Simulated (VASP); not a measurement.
# CaAlSiH (P3m1) in VASP: notebook, part 4 of 4

VASP 6.6.1.

## 6. Single point, PBEsol

This run uses another cell than the first one, of 18.68 Å³/atom.

Contents of INCAR:

```
SYSTEM = CaAlSiH
ALGO     = Normal         ! electronic algorithm
EDIFF    = 1E-6           ! SCF threshold, eV
ENCUT    = 500            ! plane-wave cutoff, eV
GGA      = PS             ! functional
GGA_COMPAT= .False.      
ISIF     = 2              ! what is computed and relaxed
ISMEAR   = 0              ! smearing method
LASPH    = .True.         ! aspherical terms in the spheres
LCHARG   = .True.         ! write CHGCAR
LELF     = .True.         ! ELF
LREAL    = .False.        ! projectors in reciprocal space
LVHAR    = .True.       
LWAVE    = .False.        ! write WAVECAR
NBANDS   = 17             ! bands
NELM     = 120            ! most SCF steps
PREC     = Accurate       ! precision mode
SIGMA    = 0.01           ! smearing width, eV
```

Contents of KPOINTS:

```
k-points
0
Gamma
  6 6 4
  0 0 0
```

Contents of POSCAR:

```
CaAlSiH
1.0
    4.2377845780      0.0000000000      0.0000000000
   -2.1188922890      3.6700293714      0.0000000000
    0.0000000000      0.0000000000      4.8053884089
Ca Al Si H
1 1 1 1
Direct
    0.0000000000      0.0000000000      0.9999210000
    0.6666666667      0.3333333333      0.4571120000
    0.3333333333      0.6666666667      0.5658920000
    0.6666666667      0.3333333333      0.0837750000
```

Potentials or basis: VASP PAW PBE potentials, release 64 (Ca_sv, Al, Si, H).

On the command line:

```bash
$ cat potpaw_PBE.64/Ca_sv/POTCAR potpaw_PBE.64/Al/POTCAR potpaw_PBE.64/Si/POTCAR potpaw_PBE.64/H/POTCAR > POTCAR
$ mpirun -np 1 vasp_std > vasp.out
```

OUTCAR:

```text
SYSTEM = CaAlSiH
   EDIFF = 1E-6
   ENCUT = 500
   GGA = PS
   ISIF = 2
   ISMEAR = 0
   LASPH = .True.
   LREAL = .False.
   NELM = 120
   PREC = Accurate

 ion  position               nearest neighbor table
   1  0.000  0.000  1.000-
   2  0.667  0.333  0.457-   4 1.79   3 2.50   3 2.50   3 2.50
   3  0.333  0.667  0.566-   2 2.50   2 2.50   2 2.50
   4  0.667  0.333  0.084-   2 1.79

  LATTYP: Found a hexagonal cell.
 ALAT       =     4.2377845780
 C/A-ratio  =     1.1339388118

  Lattice vectors:

 A1 = (   4.2377845780,   0.0000000000,   0.0000000000)
 A2 = (  -2.1188922890,   3.6700293714,   0.0000000000)
 A3 = (   0.0000000000,   0.0000000000,   4.8053884089)

Analysis of symmetry for initial positions (statically):
=====================================================================
 Subroutine PRICEL returns:
 Original cell was already a primitive cell.

 Routine SETGRP: Setting up the symmetry group for a
 hexagonal supercell.

 Subroutine GETGRP returns: Found  6 space group operations
 (whereof  6 operations were pure point group operations)
 out of a pool of 24 trial point group operations.

The static configuration has the point symmetry C_3v.

Analysis of symmetry for dynamics (positions and initial velocities):
=====================================================================
 Subroutine PRICEL returns:
 Original cell was already a primitive cell.

 Routine SETGRP: Setting up the symmetry group for a
 hexagonal supercell.

 Subroutine GETGRP returns: Found  6 space group operations
 (whereof  6 operations were pure point group operations)
 out of a pool of 24 trial point group operations.

The dynamic configuration has the point symmetry C_3v.

 Subroutine INISYM returns: Found  6 space group operations
 (whereof  6 operations are pure point group operations),
 and found     1 'primitive' translations

----------------------------------------------------------------------------------------

                                     Primitive cell

  volume of cell :      74.7372

  direct lattice vectors                    reciprocal lattice vectors
     4.237784578  0.000000000  0.000000000     0.235972353  0.136238692  0.000000000
    -2.118892289  3.670029371  0.000000000     0.000000000  0.272477383  0.000000000
     0.000000000  0.000000000  4.805388409     0.000000000  0.000000000  0.208099724

  length of vectors
     4.237784578  4.237784813  4.805388409     0.272477398  0.272477383  0.208099724

  position of ions in fractional coordinates (direct lattice)
     0.000000000  0.000000000  0.999921000
     0.666666667  0.333333333  0.457112000
     0.333333333  0.666666667  0.565892000
     0.666666667  0.333333333  0.083775000

  ion indices of the primitive-cell ions
   primitive index   ion index
                 1           1
                 2           2
                 3           3
                 4           4

----------------------------------------------------------------------------------------

 KPOINTS: k-points

Automatic generation of k-mesh.
 Grid dimensions read from file:
 generate k-points for:    6    6    4

 Generating k-lattice:

  Cartesian coordinates                     Fractional coordinates (reciprocal lattice)
     0.039328726  0.022706449  0.000000000     0.166666667  0.000000000  0.000000000
     0.000000000  0.045412897  0.000000000     0.000000000  0.166666667  0.000000000
     0.000000000  0.000000000  0.052024931     0.000000000  0.000000000  0.250000000

  Length of vectors
     0.045412900  0.045412897  0.052024931

  Shift w.r.t. Gamma in fractional coordinates (k-lattice)
     0.000000000  0.000000000  0.000000000

 Subroutine IBZKPT returns following result:
 ===========================================

 Found     24 irreducible k-points:

 Following reciprocal coordinates:
            Coordinates               Weight
  0.000000  0.000000  0.000000      1.000000
  0.166667  0.000000  0.000000      6.000000
  0.333333  0.000000  0.000000      6.000000
  0.500000  0.000000  0.000000      3.000000
  0.166667  0.166667  0.000000      6.000000
  0.333333  0.166667  0.000000     12.000000
[... 16 lines left out ...]
  0.333333  0.166667  0.500000     12.000000
  0.333333  0.333333  0.500000      2.000000
   k-points           NKPTS =     24   k-points in BZ     NKDIM =     24   number of bands    NBANDS=     17
   number of dos      NEDOS =    301   number of ions     NIONS =      4
   total plane-waves  NPLWV =  36864
   dimension x,y,z NGX =    32 NGY =   32 NGZ =   36
   dimension x,y,z NGXF=    64 NGYF=   64 NGZF=   72
   ions per type =               1   1   1   1
   NGX,Y,Z   is equivalent  to a cutoff of  12.55, 12.55, 12.45 a.u.
   NGXF,Y,Z  is equivalent  to a cutoff of  25.11, 25.11, 24.91 a.u.
 SYSTEM =  CaAlSiH
   PREC   = accura    normal or accurate (medium, high low for compatibility)
   ISTART =      0    job   : 0-new  1-cont  2-samecut
   ICHARG =      2    charge: 1-file 2-atom 10-const
   ISPIN  =      1    spin polarized calculation?
   LNONCOLLINEAR =      F non collinear calculations
   LSORBIT =      F    spin-orbit coupling
   LASPH  =      T    aspherical Exc in radial PAW
   ENCUT  =  500.0 eV  36.75 Ry    6.06 a.u.   7.73  7.73  8.76*2*pi/ulx,y,z
   NELM   =    120;   NELMIN=  2; NELMDL= -5     # of ELM steps
   EDIFF  = 0.1E-05   stopping-criterion for ELM
   LREAL  =      F    real-space projection
[... 7 lines left out ...]
   TEBEG  =    0.0;   TEEND  =   0.0 temperature during run
   PSTRESS=    0.0 pullay stress
   NELECT =      18.0000    total number of electrons
   NUPDOWN=      -1.0000    fix difference up-down
   EMIN   =  10.00;   EMAX   =-10.00  energy-range for DOS
   EFERMI =   0.00;   METHOD = LEGACY
   ISMEAR =     0;   SIGMA  =   0.01  broadening in eV -4-tet -1-fermi 0-gaus
   EFERMI_NEDOS =   21; number of points for ismear=-14 and -15
   IALGO  =     38    algorithm
   IMIX   =      4    mixing-type and parameters
     AMIX     =   0.40;   BMIX     =  1.00
     AMIX_MAG =   1.60;   BMIX_MAG =  1.00
  volume/ion in A,a.u.               =      18.68       126.09
  Fermi-wavevector in a.u.,A,eV,Ry     =   1.018560  1.924800 14.115566  1.037465
  Thomas-Fermi vector in A             =   2.152025
   LORBIT       =      0    0 simple, 1 ext, 2 COOP (PROOUT), +10 PAW based schemes
   GGA     = PS    functional components
   LHFCALC =     F    Hartree Fock is set to
   AEXX    =    0.0000 exact exchange contribution
   IVDW    =     0    specifies the selected vdW correction
   LEPSILON=     F    determine dielectric tensor
   LRPA    =     F    only Hartree local field effects (RPA)
 non-spin polarized calculation
 Gauss-broadening in eV      SIGMA  =   0.01
  energy-cutoff  :      500.00
  volume of cell :       74.74
 maximum number of plane-waves:      1910
 NGX is ok and might be reduce to    32
   NGX = 15   NGY = 15   NGZ = 17

 number of electron      17.9999999 magnetization

 Free energy of the ion-electron system (eV)
  ---------------------------------------------------
  ext. energy  EPLUGINS =         0.00000000
  ---------------------------------------------------
  free energy    TOTEN  =       -16.79764358 eV

  energy without entropy =      -16.79764358  energy(sigma->0) =      -16.79764358

 E-fermi :   4.5487     XC(G=0):  -9.2590

 val. band max:        4.3895894210   @ k =   0.0000   0.0000   0.5000
 cond. band min:       4.7009404911   @ k =   0.5000   0.0000   0.0000
 fundamental gap:      0.3113510701
 Fermi energy:         4.5486895720

 k-point     1 :       0.0000    0.0000    0.0000
  band No.  band energies     occupation
      1     -36.8105      2.00000
      2     -17.9417      2.00000
      3     -17.8541      2.00000
      4     -17.8541      2.00000
      5      -5.2511      2.00000
      6      -0.0537      2.00000
[... 9 lines left out ...]
     16       8.1141      0.00000
     17       8.1473      0.00000
[... 441 lines left out ...]
 k-point    24 :       0.3333    0.3333    0.5000
  band No.  band energies     occupation
      1     -36.8063      2.00000
      2     -17.9421      2.00000
      3     -17.8981      2.00000
      4     -17.8903      2.00000
      5      -2.7776      2.00000
      6      -1.6716      2.00000
[... 9 lines left out ...]
     16       9.4425      0.00000
     17       9.5991      0.00000

------------------------ aborting loop because EDIFF is reached ----------------------------------------

  FORCE on cell =-STRESS in cart. coord.  units (eV):
  Direction    XX          YY          ZZ          XY          YZ          ZX
  --------------------------------------------------------------------------------------
  -------------------------------------------------------------------------------------
  Total       -2.6895385     -2.6895389     -1.9756194      0.0000000      0.0000000      0.0000000
  in kB      -57.6569203    -57.6569288    -42.3522962      0.0000000      0.0000000      0.0000000
  external PRESSURE =     -52.5553817 kB  Pullay stress =       0.0000000 kB

 VOLUME and BASIS-vectors are now :
 -----------------------------------------------------------------------------
  energy-cutoff  :      500.00
  volume of cell :       74.74
      direct lattice vectors                 reciprocal lattice vectors
     4.237784578  0.000000000  0.000000000     0.235972353  0.136238692  0.000000000
    -2.118892289  3.670029371  0.000000000     0.000000000  0.272477383  0.000000000
     0.000000000  0.000000000  4.805388409     0.000000000  0.000000000  0.208099724

 POSITION                                       TOTAL-FORCE (eV/Angst)
 -----------------------------------------------------------------------------------
      0.00000      0.00000      4.80501        -0.000000     -0.000000     -0.035841
      2.11889      1.22334      2.19660         0.000000     -0.000000     -0.031522
     -0.00000      2.44669      2.71933         0.000000      0.000000     -0.051326
      2.11889      1.22334      0.40257         0.000000     -0.000000      0.118689
 -----------------------------------------------------------------------------------
    total drift:                               -0.000000      0.000001     -0.000054

  FREE ENERGIE OF THE ION-ELECTRON SYSTEM (eV)
  ---------------------------------------------------
  free  energy   TOTEN  =       -16.7976435791 eV

  energy  without entropy=      -16.7976435791  energy(sigma->0) =      -16.79764358
```

Run time: 27 s. Hardware: 1 thread of AMD EPYC 7R43 (Zen 3), shared host; peak memory 0.16 GiB.

Results:

| Property | Result |
| --- | --- |
| Free energy | -16.7976 eV |
| Pressure | -5.3 GPa |
| Largest force | 0.119 eV/Å |
| Band gap on the k mesh | 0.31 eV (least direct gap 1.14 eV) |

Forces in eV/Å, atoms in the order of the input:
```
Ca   0.000  0.000 -0.036
Al   0.000  0.000 -0.032
Si   0.000  0.000 -0.051
H    0.000  0.000  0.119
```

Caveat: the cell stands under tension; the PAW data sets were made with another functional, which shifts forces and pressure a little. A k mesh can miss the band edges.

## 7. Summary

```csv
cell,gap on the mesh (eV),pressure (GPa),largest force (eV/Å)
"a = 4.073, b = 4.073, c = 4.619 Å, angles 90.0, 90.0, 120.0°, 4 atoms",0.27,1.8,0.23
"a = 4.115, b = 4.115, c = 4.667 Å, angles 90.0, 90.0, 120.0°, 4 atoms",0.28,-0.4,0.13
"a = 4.157, b = 4.157, c = 4.714 Å, angles 90.0, 90.0, 120.0°, 4 atoms",0.29,-2.2,0.05
"a = 4.198, b = 4.198, c = 4.760 Å, angles 90.0, 90.0, 120.0°, 4 atoms",0.30,-3.9,0.04
"a = 4.238, b = 4.238, c = 4.805 Å, angles 90.0, 90.0, 120.0°, 4 atoms",0.31,-5.3,0.12
```

Alike in all rows: task single point; level PBEsol; potentials or basis VASP PAW PBE potentials, release 64 (Ca_sv, Al, Si, H); no spin polarisation; k mesh 6 × 6 × 4; cutoff (eV) 500; smearing gaussian 0.01 eV.

Caveats: the PAW data sets were made with another functional, which shifts forces and pressure a little; the cell stands under tension (at least some runs).

Absolute energies hang on the potentials; compare differences alone.
